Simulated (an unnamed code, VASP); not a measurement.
# Cross-check of SnO2 between VASP and the unnamed code

Aim: how closely do two programs agree when they are given the same cell, functional and k mesh? Of the first pair: The structure shown is the start of the unnamed-code relaxation below; VASP solves that cell, so the two are compared at the walk's first step.

Method: plane waves, with VASP 6.6.1 beside it; HSE06, in the unnamed code.

In doubt: the hybrid run may have settled on a false gap or state (step 2), so the values of those runs are not to be relied on.

### Step 1. The structure

The cell holds 96 atoms: 32 Sn and 64 O. Its edges and angles: a = 11.499 Å, b = 11.499 Å, c = 13.487 Å, α = 54.1°, β = 54.1°, γ = 71.8°. It derives from SnO2 (SnO2 (P4_2/mnm)). Nearest the centre at fractional (0.500, 0.500, 0.347): O87 at 0.02 Å, Sn25 at 2.30 Å, Sn2 at 2.30 Å, Sn31 at 2.33 Å, O85 at 2.60 Å, O83 at 2.91 Å, O51 at 2.91 Å, O52 at 2.91 Å. The cell carries charge +1.

### Step 2. The unnamed code: relaxation, HSE06

The unnamed code runs on its default PAW (the set named soft_2) files.

The two programs are compared at the cell with which this relaxation starts, whose forces are those of its first step.

File input.yaml:

```yaml
crystal:
  lattice:
    - [0.0, 9.53680188, 6.42485643]
    - [9.53680188, 0.0, 6.42485643]
    - [9.53680188, 9.53680188, 0.0]
  atoms:
    - { symbol: Sn, position: [0.125, 0.125, 0.125] }
    - { symbol: Sn, position: [0.359902, 0.359902, 0.378354] }
[... 2 atom lines left out ...]
    - { symbol: O, position: [0.028127, 0.221873, 0.375] }
[... 2 atom lines left out ...]
    - { symbol: O, position: [0.471873, 0.278127, 0.125] }
[... 1 atom line left out ...]
    - { symbol: O, position: [0.25, 0.25, 0.403127] }
    - { symbol: O, position: [0.0, 0.0, 0.346873] }
    - { symbol: O, position: [0.25, 0.25, 0.096873] }
    - { symbol: Sn, position: [0.125, 0.125, 0.625] }
[... 1 atom line left out ...]
    - { symbol: Sn, position: [0.0, 0.0, 0.5] }
[... 2 atom lines left out ...]
    - { symbol: O, position: [0.278127, 0.471873, 0.625] }
    - { symbol: O, position: [0.221873, 0.028127, 0.875] }
    - { symbol: O, position: [0.471873, 0.278127, 0.625] }
    - { symbol: O, position: [0.0, 0.0, 0.653127] }
[... 1 atom line left out ...]
    - { symbol: O, position: [0.0, 0.0, 0.846873] }
[... 1 atom line left out ...]
    - { symbol: Sn, position: [0.125, 0.625, 0.125] }
[... 1 atom line left out ...]
    - { symbol: Sn, position: [0.0, 0.5, 0.0] }
    - { symbol: Sn, position: [0.25, 0.75, 0.25] }
[... 1 atom line left out ...]
    - { symbol: O, position: [0.278127, 0.971873, 0.125] }
    - { symbol: O, position: [0.221873, 0.528127, 0.375] }
[... 4 atom lines left out ...]
    - { symbol: O, position: [0.25, 0.75, 0.096873] }
[... 1 atom line left out ...]
    - { symbol: Sn, position: [0.375, 0.875, 0.875] }
[... 3 atom lines left out ...]
    - { symbol: O, position: [0.278127, 0.971873, 0.625] }
[... 1 atom line left out ...]
    - { symbol: O, position: [0.471873, 0.778127, 0.625] }
[... 3 atom lines left out ...]
    - { symbol: O, position: [0.25, 0.75, 0.596873] }
[... 2 atom lines left out ...]
    - { symbol: Sn, position: [0.5, 0.0, 0.0] }
    - { symbol: Sn, position: [0.75, 0.25, 0.25] }
    - { symbol: O, position: [0.528127, 0.221873, 0.375] }
    - { symbol: O, position: [0.778127, 0.471873, 0.125] }
[... 1 atom line left out ...]
    - { symbol: O, position: [0.971873, 0.278127, 0.125] }
[... 4 atom lines left out ...]
    - { symbol: Sn, position: [0.625, 0.125, 0.625] }
[... 2 atom lines left out ...]
    - { symbol: Sn, position: [0.75, 0.25, 0.75] }
    - { symbol: O, position: [0.528127, 0.221873, 0.875] }
    - { symbol: O, position: [0.778127, 0.471873, 0.625] }
[... 2 atom lines left out ...]
    - { symbol: O, position: [0.5, 0.0, 0.653127] }
    - { symbol: O, position: [0.75, 0.25, 0.903127] }
[... 1 atom line left out ...]
    - { symbol: O, position: [0.75, 0.25, 0.596873] }
[... 4 atom lines left out ...]
    - { symbol: O, position: [0.528127, 0.721873, 0.375] }
[... 2 atom lines left out ...]
    - { symbol: O, position: [0.971873, 0.778127, 0.125] }
    - { symbol: O, position: [0.5, 0.5, 0.153127] }
[... 1 atom line left out ...]
    - { symbol: O, position: [0.5, 0.5, 0.346873], spin: 1.0 }
[... 1 atom line left out ...]
    - { symbol: Sn, position: [0.625, 0.625, 0.625] }
[... 1 atom line left out ...]
    - { symbol: Sn, position: [0.5, 0.5, 0.51856] }
    - { symbol: Sn, position: [0.75, 0.75, 0.75] }
[... 2 atom lines left out ...]
    - { symbol: O, position: [0.721873, 0.528127, 0.875] }
[... 1 atom line left out ...]
    - { symbol: O, position: [0.5, 0.5, 0.653127] }
    - { symbol: O, position: [0.75, 0.75, 0.903127] }
[... 1 atom line left out ...]
    - { symbol: O, position: [0.75, 0.75, 0.596873] }
  host:
    repeats: [2, 2, 2]
    atoms:
      - { symbol: Sn, position: [0.25, 0.25, 0.25] }
      - { symbol: Sn, position: [0.75, 0.75, 0.75] }
      # ... 10 more atoms of the perfect host
total_charge: 1
basis:
  ecutwfc: 420
  xc_grid: 2
hamiltonian:
  xc: hse06
kpoints:
  mp_grid: { grid: [1, 1, 1] }
magnetization:
  spin_polarized: true
  initial_magnetization: 1
  spin_locking: { lock_magnetization: hard }
scf:
  occupations: { method: fixed }
  max_iter: 60
output:
  forces: true
  charged_corrections:
    epsilon: [4.59, 4.59, 4.9]
    static_epsilon: [13.49, 13.49, 10.42]
    defect_position: [0.5, 0.5, 0.346873]
relax:
  f_tol: 0.03
  max_steps: 45
  random_displacement: { amplitude: 0.02, seed: 6179 }
checkpoint:
  write: "../qp1_M1_trap.hrelax.run"
  compress: false
  write_wavefunctions: true
  write_every: 100000
```

Started as:

```sh
$ dft run input.yaml --threads 10 --pin off --max-ram 65945MiB --backend cuda --events-out ev --progress --plain --runs-dir out
```

Numbers of over 12 decimals in the logs are rounded to 6 here.

The log of the run:

```text
exact exchange: scf.exx.singularity resolves to wigner_seitz, which cuts the screened interaction at the faces of the exchange supercell's Wigner-Seitz cell, so that each pair interacts once, at the shortest of its separations (the periodic images that this leaves out come, for a point-like exchange hole, to about 0.002 eV on a filled level). The cut falls within the interaction's reach, and what an exchange supercel [...]
Engine: dft, x86_64-unknown-linux-gnu
Pseudopotentials: kind: paw
Pseudopotential: Sn, paw, valence charge 14, recommended cutoff 420 eV (normal), Sn.paw
Pseudopotential: O, paw, valence charge 6, recommended cutoff 420 eV (normal), O.paw
Functional definition: HSE06
  parameter a = 0.25
  parameter omega = 0.11/bohr
  exchange = pbe_x - a*pbe_x_sr(omega) + a*exact_x_sr(omega)
  correlation = pbe_c
davidson cushion auto → on  (no smearing: the cushion is to keep the highest requested band from converging to the state above it; pin scf.eigensolver.cushion to override)
device memory: the entry about to start is reckoned to put 6.5 GiB on a device that reports 78.6 GiB free
GPU FFT provider: cuFFT
GPU libraries: cuBLAS 13.8.2, cuFFT 12.4.0, cuSOLVER 12.3.4
Crystal: 96 atoms, lattice volume = 1168.689 Å³
Basis set: ecut = 420 eV, 22837 PW (Γ), exchange–correlation on 160×160×192 points (8 copies of the dense FFT grid, shifted against one another)
Bands: 512, of which v1, the nominal top of the filled ones, is band 416 counted from 1 (415 counted from 0)
Symmetry: 1 space group operations
k-points: 1
Non-local potential: Sn, projectors of the file, l = 0: 2, l = 1: 2, l = 2: 2, l = 3: 2
Non-local potential: O, projectors of the file, l = 0: 2, l = 1: 2, l = 2: 1
PAW form: soft (Blöchl's): semilocal exchange-correlation on the pseudo side does not see the compensation charge
PAW frozen core: Sn, regenerated for the run's functional, and the local potential with it (the file was generated under x = pbe(κ = 0.804, μ = 0.219515), c = pbe(β = 0.066725))
PAW frozen core: O, regenerated for the run's functional, and the local potential with it (the file was generated under x = pbe(κ = 0.804, μ = 0.219515), c = pbe(β = 0.066725))
PAW one-centre angular grid: Sn, 590 points (default); XC on 64 Gauss nodes
PAW one-centre angular grid: O, 110 points (default); XC on 96 Gauss nodes
Initial density: superposition of atomic densities (chi_scale 0.1, normalization cell, long waves kept (reshape's long-wave potential 0.11 eV rms))
Starting moments: Σ|m| = 1 μB on 1 of 96 sites
Initial wavefunctions: pseudopotential atomic-orbital guess
GPU buffer pool allocated for 614400 grid points (all kernels)
GPU transforms: local potential and band sums: pruned to the plane-wave sphere, on 80×80×90
Functional: x = pbe(κ = 0.804, μ = 0.219515), c = pbe(β = 0.066725), warm-up for x = pbe(κ = 0.804, μ = 0.219515) + 0.25 (exact − pbe) at short range (hse, ω = 0.207870 Å⁻¹), c = pbe(β = 0.066725); HSE06 as pw.x's `hse` composes it (authors' and Libxc's form: `xc: wpbeh`)
iter 1 solved again at ethr=9.04e-3 eV; its pass at ethr=1.00e-1 eV (dr2=7.51e1 eV) is discarded
SCF iter   1: F=—  HF=-229111.390379 eV  |F-HF|=—  |Δ(HF+E_count)|=         —  Δρ=4.66e-2 (↑4.56e-2 ↓4.66e-2)  dr2=7.44e1  dr2_m=3.62e-1  M=1.000 μB ∫|m|=1.180 μB  β_m=0.30  ethr=9.04e-3  ⟨swp⟩=5.0  Hψ=5430  notcnv=0
preconditioner: auto → none  [insulator: Δε(μ)=0.760 eV  Ē_g=20.015 eV  n_scr=352 (ndim 8)  ℏωp=31.3 eV  f_vac=0.000]
SCF iter   2: F=—  HF=-229095.982720 eV  |F-HF|=—  |Δ(HF+E_count)|=    1.54e1  Δρ=3.09e-2 (↑2.52e-2 ↓3.09e-2)  dr2=2.35e1  dr2_m=7.09e-1  M=1.000 μB ∫|m|=1.179 μB  β_m=0.36  ethr=8.96e-3  ⟨swp⟩=4.5  Hψ=2301  notcnv=0  defer=2
SCF iter   3: F=—  HF=-229097.599964 eV  |F-HF|=—  |Δ(HF+E_count)|=    1.62e0  Δρ=3.19e-2 (↑3.19e-2 ↓3.03e-2)  dr2=7.28e1  dr2_m=2.62e-1  M=1.000 μB ∫|m|=1.100 μB  β_m=0.30  ethr=2.83e-3  ⟨swp⟩=5.5  Hψ=2394  notcnv=0  defer=2  recentre
[...]
guard bands above this table: 47 of the run's 512 bands. The solve was not asked for them (output.publish_guard_bands: true or output.eigenvalues: true publishes all)
--- Relaxed structure (11 steps of the walk, 7 accepted, 0 SCFs on fresh bases) ---
  F+E_penalty+E_count = -229215.66806566 eV   max|allowed force component| = 6.593e-3 eV/Å
  atoms:
    - { symbol: Sn, position: [0.124872, 0.124801, 0.123665] }
    - { symbol: Sn, position: [0.369428, 0.369341, 0.373145] }
    - { symbol: Sn, position: [3.0310230324502935e-5, -1.7807319371253968e-5, -0.00027349] }
    - { symbol: Sn, position: [0.249074, 0.249047, 0.249062] }
    - { symbol: O, position: [0.027808, 0.221144, 0.374393] }
    - { symbol: O, position: [0.278354, 0.470902, 0.126620] }
    - { symbol: O, position: [0.221182, 0.027763, 0.374418] }
    - { symbol: O, position: [0.470941, 0.278310, 0.126643] }
    - { symbol: O, position: [2.638105320544241e-5, -2.5010886319360623e-5, 0.152518] }
    - { symbol: O, position: [0.246095, 0.246086, 0.404663] }
    - { symbol: O, position: [2.6615276409683646e-5, -2.4790068995136578e-5, 0.345076] }
    - { symbol: O, position: [0.248712, 0.248623, 0.097574] }
    - { symbol: Sn, position: [0.123472, 0.123375, 0.626743] }
    - { symbol: Sn, position: [0.373941, 0.373856, 0.878776] }
    - { symbol: Sn, position: [2.076509271345227e-5, -1.6871870980346716e-5, 0.498962] }
    - { symbol: Sn, position: [0.250140, 0.250073, 0.748893] }
    - { symbol: O, position: [0.028946, 0.221891, 0.874119] }
    - { symbol: O, position: [0.280627, 0.472628, 0.622108] }
    - { symbol: O, position: [0.221933, 0.028884, 0.874136] }
    - { symbol: O, position: [0.472683, 0.280588, 0.622148] }
    - { symbol: O, position: [2.2509293472881268e-5, -2.015975237593865e-5, 0.652890] }
    - { symbol: O, position: [0.250900, 0.250850, 0.902077] }
    - { symbol: O, position: [2.3956024153724497e-5, -1.4699688606569284e-5, 0.846913] }
    - { symbol: O, position: [0.250391, 0.250285, 0.594485] }
    - { symbol: Sn, position: [0.124842, 0.624955, 0.125169] }
    - { symbol: Sn, position: [0.374289, 0.875207, 0.375281] }
    - { symbol: Sn, position: [0.000282412, 0.500474, -1.0026804345253382e-5] }
    - { symbol: Sn, position: [0.248960, 0.751050, 0.249681] }
    - { symbol: O, position: [0.028620, 0.720570, 0.374945] }
    - { symbol: O, position: [0.279431, 0.971389, 0.124123] }
    - { symbol: O, position: [0.224804, 0.527691, 0.375082] }
    - { symbol: O, position: [0.472319, 0.775218, 0.127541] }
    - { symbol: O, position: [-0.000852, 0.500120, 0.153965] }
    - { symbol: O, position: [0.250718, 0.749294, 0.402914] }
    - { symbol: O, position: [-1.543933631834027e-5, 0.499669, 0.347129] }
    - { symbol: O, position: [0.250301, 0.749695, 0.096862] }
    - { symbol: Sn, position: [0.124807, 0.625705, 0.624754] }
    - { symbol: Sn, position: [0.375068, 0.875155, 0.874983] }
    - { symbol: Sn, position: [-0.000214755, 0.499469, 0.500737] }
    - { symbol: Sn, position: [0.250348, 0.749655, 0.750442] }
[...]
- { symbol: Sn, position: [0.624987, 0.124804, 0.125199] }
    - { symbol: Sn, position: [0.875238, 0.374257, 0.375276] }
    - { symbol: Sn, position: [0.500531, 0.000232355, -7.231788662354077e-7] }
    - { symbol: Sn, position: [0.751126, 0.248877, 0.249688] }
[...]
- { symbol: Sn, position: [0.625752, 0.124763, 0.624775] }
    - { symbol: Sn, position: [0.875208, 0.375011, 0.874971] }
    - { symbol: Sn, position: [0.499543, -0.00029483, 0.500758] }
    - { symbol: Sn, position: [0.749768, 0.250235, 0.750451] }
[...]
- { symbol: Sn, position: [0.630658, 0.630594, 0.111912] }
    - { symbol: Sn, position: [0.875209, 0.875127, 0.373335] }
    - { symbol: Sn, position: [0.500026, 0.499982, -0.000252774] }
    - { symbol: Sn, position: [0.749914, 0.749885, 0.249108] }
[...]
- { symbol: Sn, position: [0.626155, 0.626054, 0.626577] }
    - { symbol: Sn, position: [0.876621, 0.876536, 0.873593] }
    - { symbol: Sn, position: [0.500017, 0.499991, 0.510997] }
    - { symbol: Sn, position: [0.750976, 0.750914, 0.747180] }
    - { symbol: O, position: [0.529114, 0.721656, 0.875880] }
    - { symbol: O, position: [0.778862, 0.972189, 0.623359] }
    - { symbol: O, position: [0.721697, 0.529058, 0.875881] }
    - { symbol: O, position: [0.972244, 0.778817, 0.623358] }
    - { symbol: O, position: [0.500001, 0.500007, 0.658584] }
    - { symbol: O, position: [0.753959, 0.753867, 0.896846] }
    - { symbol: O, position: [0.500030, 0.499973, 0.847993] }
    - { symbol: O, position: [0.751364, 0.751309, 0.594907] }
```

Wall time 2 min (1 × NVIDIA H100 80GB HBM3 with 10 threads of AMD EPYC 7R13 (Zen 3), shared host); peak memory 2.7 GiB.

The column dr2 measures how far the density is from self-consistency, as an energy; F and HF (Harris–Foulkes) agree once it is small.

### Step 3. VASP: single point, HSE06, start cell, pair 1

The same cell, functional and mesh now go to VASP, with its own data sets.

Lines of VASP's logs that name or quote its potential files are left out.

The run reads the wave functions of an earlier VASP run, which isn't shown here.

File INCAR:

```
SYSTEM = SnO2
PREC = Accurate
ENCUT = 520
EDIFF = 1E-06
NELM = 100
ISMEAR = 0
SIGMA = 0.01
LREAL = Auto
ALGO = Normal
LHFCALC = .TRUE.
AEXX = 0.25
GGA = PE
HFSCREEN = 0.208
LASPH = .TRUE.
NELECT = 831
NBANDS = 482
ISPIN = 2
MAGMOM = -0 -0 -0 -0 -0 -0 -0 -0 -0 -0 -0 -0 -0 -0 -0 -0 -0 -0 -0 -0 -0 -0 -0 -0 -0 -0 -0 -0 -0 -0 -0 -0 0 -0 0 -0 -0 0 0 0 0 0.02 0 0.02 0 0 -0 -0 0 0 0.02 0.02 0 -0 0 0 -0 -0 0 0 0 -0 0 0 0.02 0.02 0 0 0 -0 0 0 0 0 -0 -0 0 -0 0 0 0.02 0 0.02 0 0 0 0.77 -0 -0 0 -0 0 0 0 0 0
PRECFOCK = Fast
LORBIT = 11
LWAVE = .FALSE.
LCHARG = .FALSE.
ISIF = 2
NUPDOWN = 1
```

File POSCAR:

```
SnO2
1.0
    0.0000000000      9.5368018790      6.4248564251
    9.5368018790      0.0000000000      6.4248564251
    9.5368018790      9.5368018790      0.0000000000
Sn O
32 64
Direct
    0.1246093411      0.1229734677      0.1266604274
    0.3618505325      0.3606000085      0.3774982649
[... 2 atom lines left out ...]
    0.1242557716      0.1229970687      0.6266742667
[... 2 atom lines left out ...]
    0.2487400299      0.2513779163      0.7492654987
[... 1 atom line left out ...]
    0.3735350135      0.8741931021      0.3770948193
    0.9979748168      0.5003100924      0.0004475055
    0.2514716461      0.7486498469      0.2494865431
    0.1237942718      0.6238923194      0.6251657140
[... 1 atom line left out ...]
    0.9991894662      0.4985307611      0.5001853830
[... 2 atom lines left out ...]
    0.8739162682      0.3767996184      0.3747073428
    0.4999989283      0.0019833398      0.9984407018
    0.7489297488      0.2503185729      0.2516361768
    0.6260544785      0.1235312992      0.6259610453
[... 1 atom line left out ...]
    0.5007197801      0.9980356454      0.5008375681
[... 1 atom line left out ...]
    0.6394990973      0.6383531156      0.1001199165
[... 1 atom line left out ...]
    0.5004510452      0.4995420403      0.9985919317
    0.7490086904      0.7492784873      0.2520872872
[... 1 atom line left out ...]
    0.8762625322      0.8746962839      0.8733470551
    0.5015281893      0.4992409446      0.5190453870
[... 4 atom lines left out ...]
    0.4720811214      0.2797020594      0.1251135222
[... 1 atom line left out ...]
    0.2487804874      0.2505346394      0.4046197907
[... 3 atom lines left out ...]
    0.2763205370      0.4718880893      0.6250948545
[... 1 atom line left out ...]
    0.4729303518      0.2799337871      0.6240116979
[... 3 atom lines left out ...]
    0.2506477184      0.2516796157      0.5948705279
[... 2 atom lines left out ...]
    0.2232441915      0.5288873240      0.3749709200
    0.4719238666      0.7779688109      0.1265319965
    0.0001233244      0.5021146692      0.1517415270
    0.2521325712      0.7500815755      0.4022064912
[... 1 atom line left out ...]
    0.2483848993      0.7506905003      0.0981575834
[... 4 atom lines left out ...]
    0.0008071779      0.5017288768      0.6511329671
[... 2 atom lines left out ...]
    0.2514531139      0.7512257903      0.5947868628
    0.5297988654      0.2211296661      0.3737974460
    0.7769734848      0.4701471464      0.1259542587
[... 2 atom lines left out ...]
    0.5011900178      0.9983553086      0.1529759258
    0.7512107676      0.2483833984      0.4037337452
[... 1 atom line left out ...]
    0.7512575474      0.2500706652      0.0974116504
[... 4 atom lines left out ...]
    0.5008310672      0.0013314383      0.6510088409
[... 2 atom lines left out ...]
    0.7482197410      0.2494005288      0.5988147432
    0.5299851488      0.7208988349      0.3744309342
[... 1 atom line left out ...]
    0.7203755008      0.5269493373      0.3755964123
[... 1 atom line left out ...]
    0.5016776664      0.5000362357      0.1531967956
[... 1 atom line left out ...]
    0.5006511767      0.4985633699      0.3482502792
    0.7491825136      0.7514489966      0.0956493391
[... 2 atom lines left out ...]
    0.7205191906      0.5296799530      0.8751790522
[... 1 atom line left out ...]
    0.4995619443      0.4995887877      0.6549782401
    0.7499596040      0.7504189823      0.9014838463
[... 1 atom line left out ...]
    0.7514247481      0.7494556393      0.5954063137
```

File KPOINTS:

```
Automatic mesh
0
Gamma
1 1 1
0 0 0
```

PAW data sets: Sn_d and O (PBE family, release 64).

Started as:

```sh
$ export OMP_NUM_THREADS=3
$ mpirun -np 1 vasp_gam
```

The log of the run:

```text
[banner, memory and clock lines left out]
running    1 mpi-ranks, on    1 nodes
[...]
Offloading initialized ...    1 GPUs detected
[...]
LDA part: xc-table for (Slater+PW92), standard interpolation
 found WAVECAR, reading the header
 POSCAR, INCAR and KPOINTS ok, starting setup
[...]
reading WAVECAR
 the WAVECAR file was read successfully
 initial charge from wavefunction
 entering main loop
       N       E                     dE             d eps       ncg     rms          rms(c)
DAV:   1    -0.759915616103E+03   -0.75992E+03   -0.21422E+01  2280   0.103E+01    0.638E+00
DAV:   2    -0.760446193963E+03   -0.53058E+00   -0.25074E+00  2520   0.375E+00    0.485E+00
DAV:   3    -0.760397193208E+03    0.49001E-01   -0.53174E-01  2832   0.183E+00    0.335E+00
DAV:   4    -0.760372907382E+03    0.24286E-01   -0.95407E-02  2640   0.735E-01    0.206E+00
[...]
DAV:  12    -0.760356865273E+03    0.37630E-05   -0.25067E-05  2424   0.180E-02    0.345E-02
DAV:  13    -0.760356864930E+03    0.34320E-06   -0.14430E-05  2328   0.131E-02    0.214E-02
DAV:  14    -0.760356865416E+03   -0.48596E-06   -0.74132E-06  2264   0.964E-03
   1 F= -.76035687E+03 E0= -.76035687E+03  d E =-.307570E-70  mag=     1.0000
```

Hardware: 1 × NVIDIA H100 80GB HBM3 (shared with other runs) with 1 MPI rank × 3 threads of AMD EPYC 7R13 (Zen 3), shared host.

Parts of OUTCAR (step 3):

```text
  FREE ENERGIE OF THE ION-ELECTRON SYSTEM (eV)
  ---------------------------------------------------
  free  energy   TOTEN  =      -760.3568654161 eV

  energy  without entropy=     -760.3568654161  energy(sigma->0) =     -760.35686542

 magnetization (x)
# of ion       s       p       d       tot
------------------------------------------
    1       -0.000   0.000  -0.000  -0.000
    2       -0.002  -0.005  -0.002  -0.009
    3       -0.000   0.000  -0.000  -0.000
    4       -0.000   0.000  -0.000  -0.000
    5       -0.000  -0.000  -0.000  -0.000
    6       -0.000  -0.000  -0.000  -0.000
    7       -0.000  -0.000  -0.000  -0.000
    8       -0.000  -0.000  -0.000  -0.000
    9       -0.000  -0.000  -0.000  -0.000
   10       -0.000  -0.000   0.000  -0.000
   11       -0.000   0.000   0.000   0.000
   12       -0.000  -0.000  -0.000  -0.001
   13       -0.000  -0.000   0.000  -0.000
[...]
--------------------------------------------------
tot          0.005   0.803  -0.006   0.802
```

The run ends at a pressure of -2.97 GPa, with forces up to 6.1 eV/Å.

[end of part 1 of 2]

[Lines on the potential files, build, host, timing and source positions are cut from VASP's logs without a mark.]

[Logs are printed without paths, hosts, clocks, repeated set-up lines and the standing remarks that a program may print on its own settings, such as how far it seeks lower states.]

[Hosts, paths, dates, database ids (printed as entryN), source tags and the programs' standing remarks are cut or masked in the printed files.]

[VASP runs that did not converge can be left out without a line of their own.]
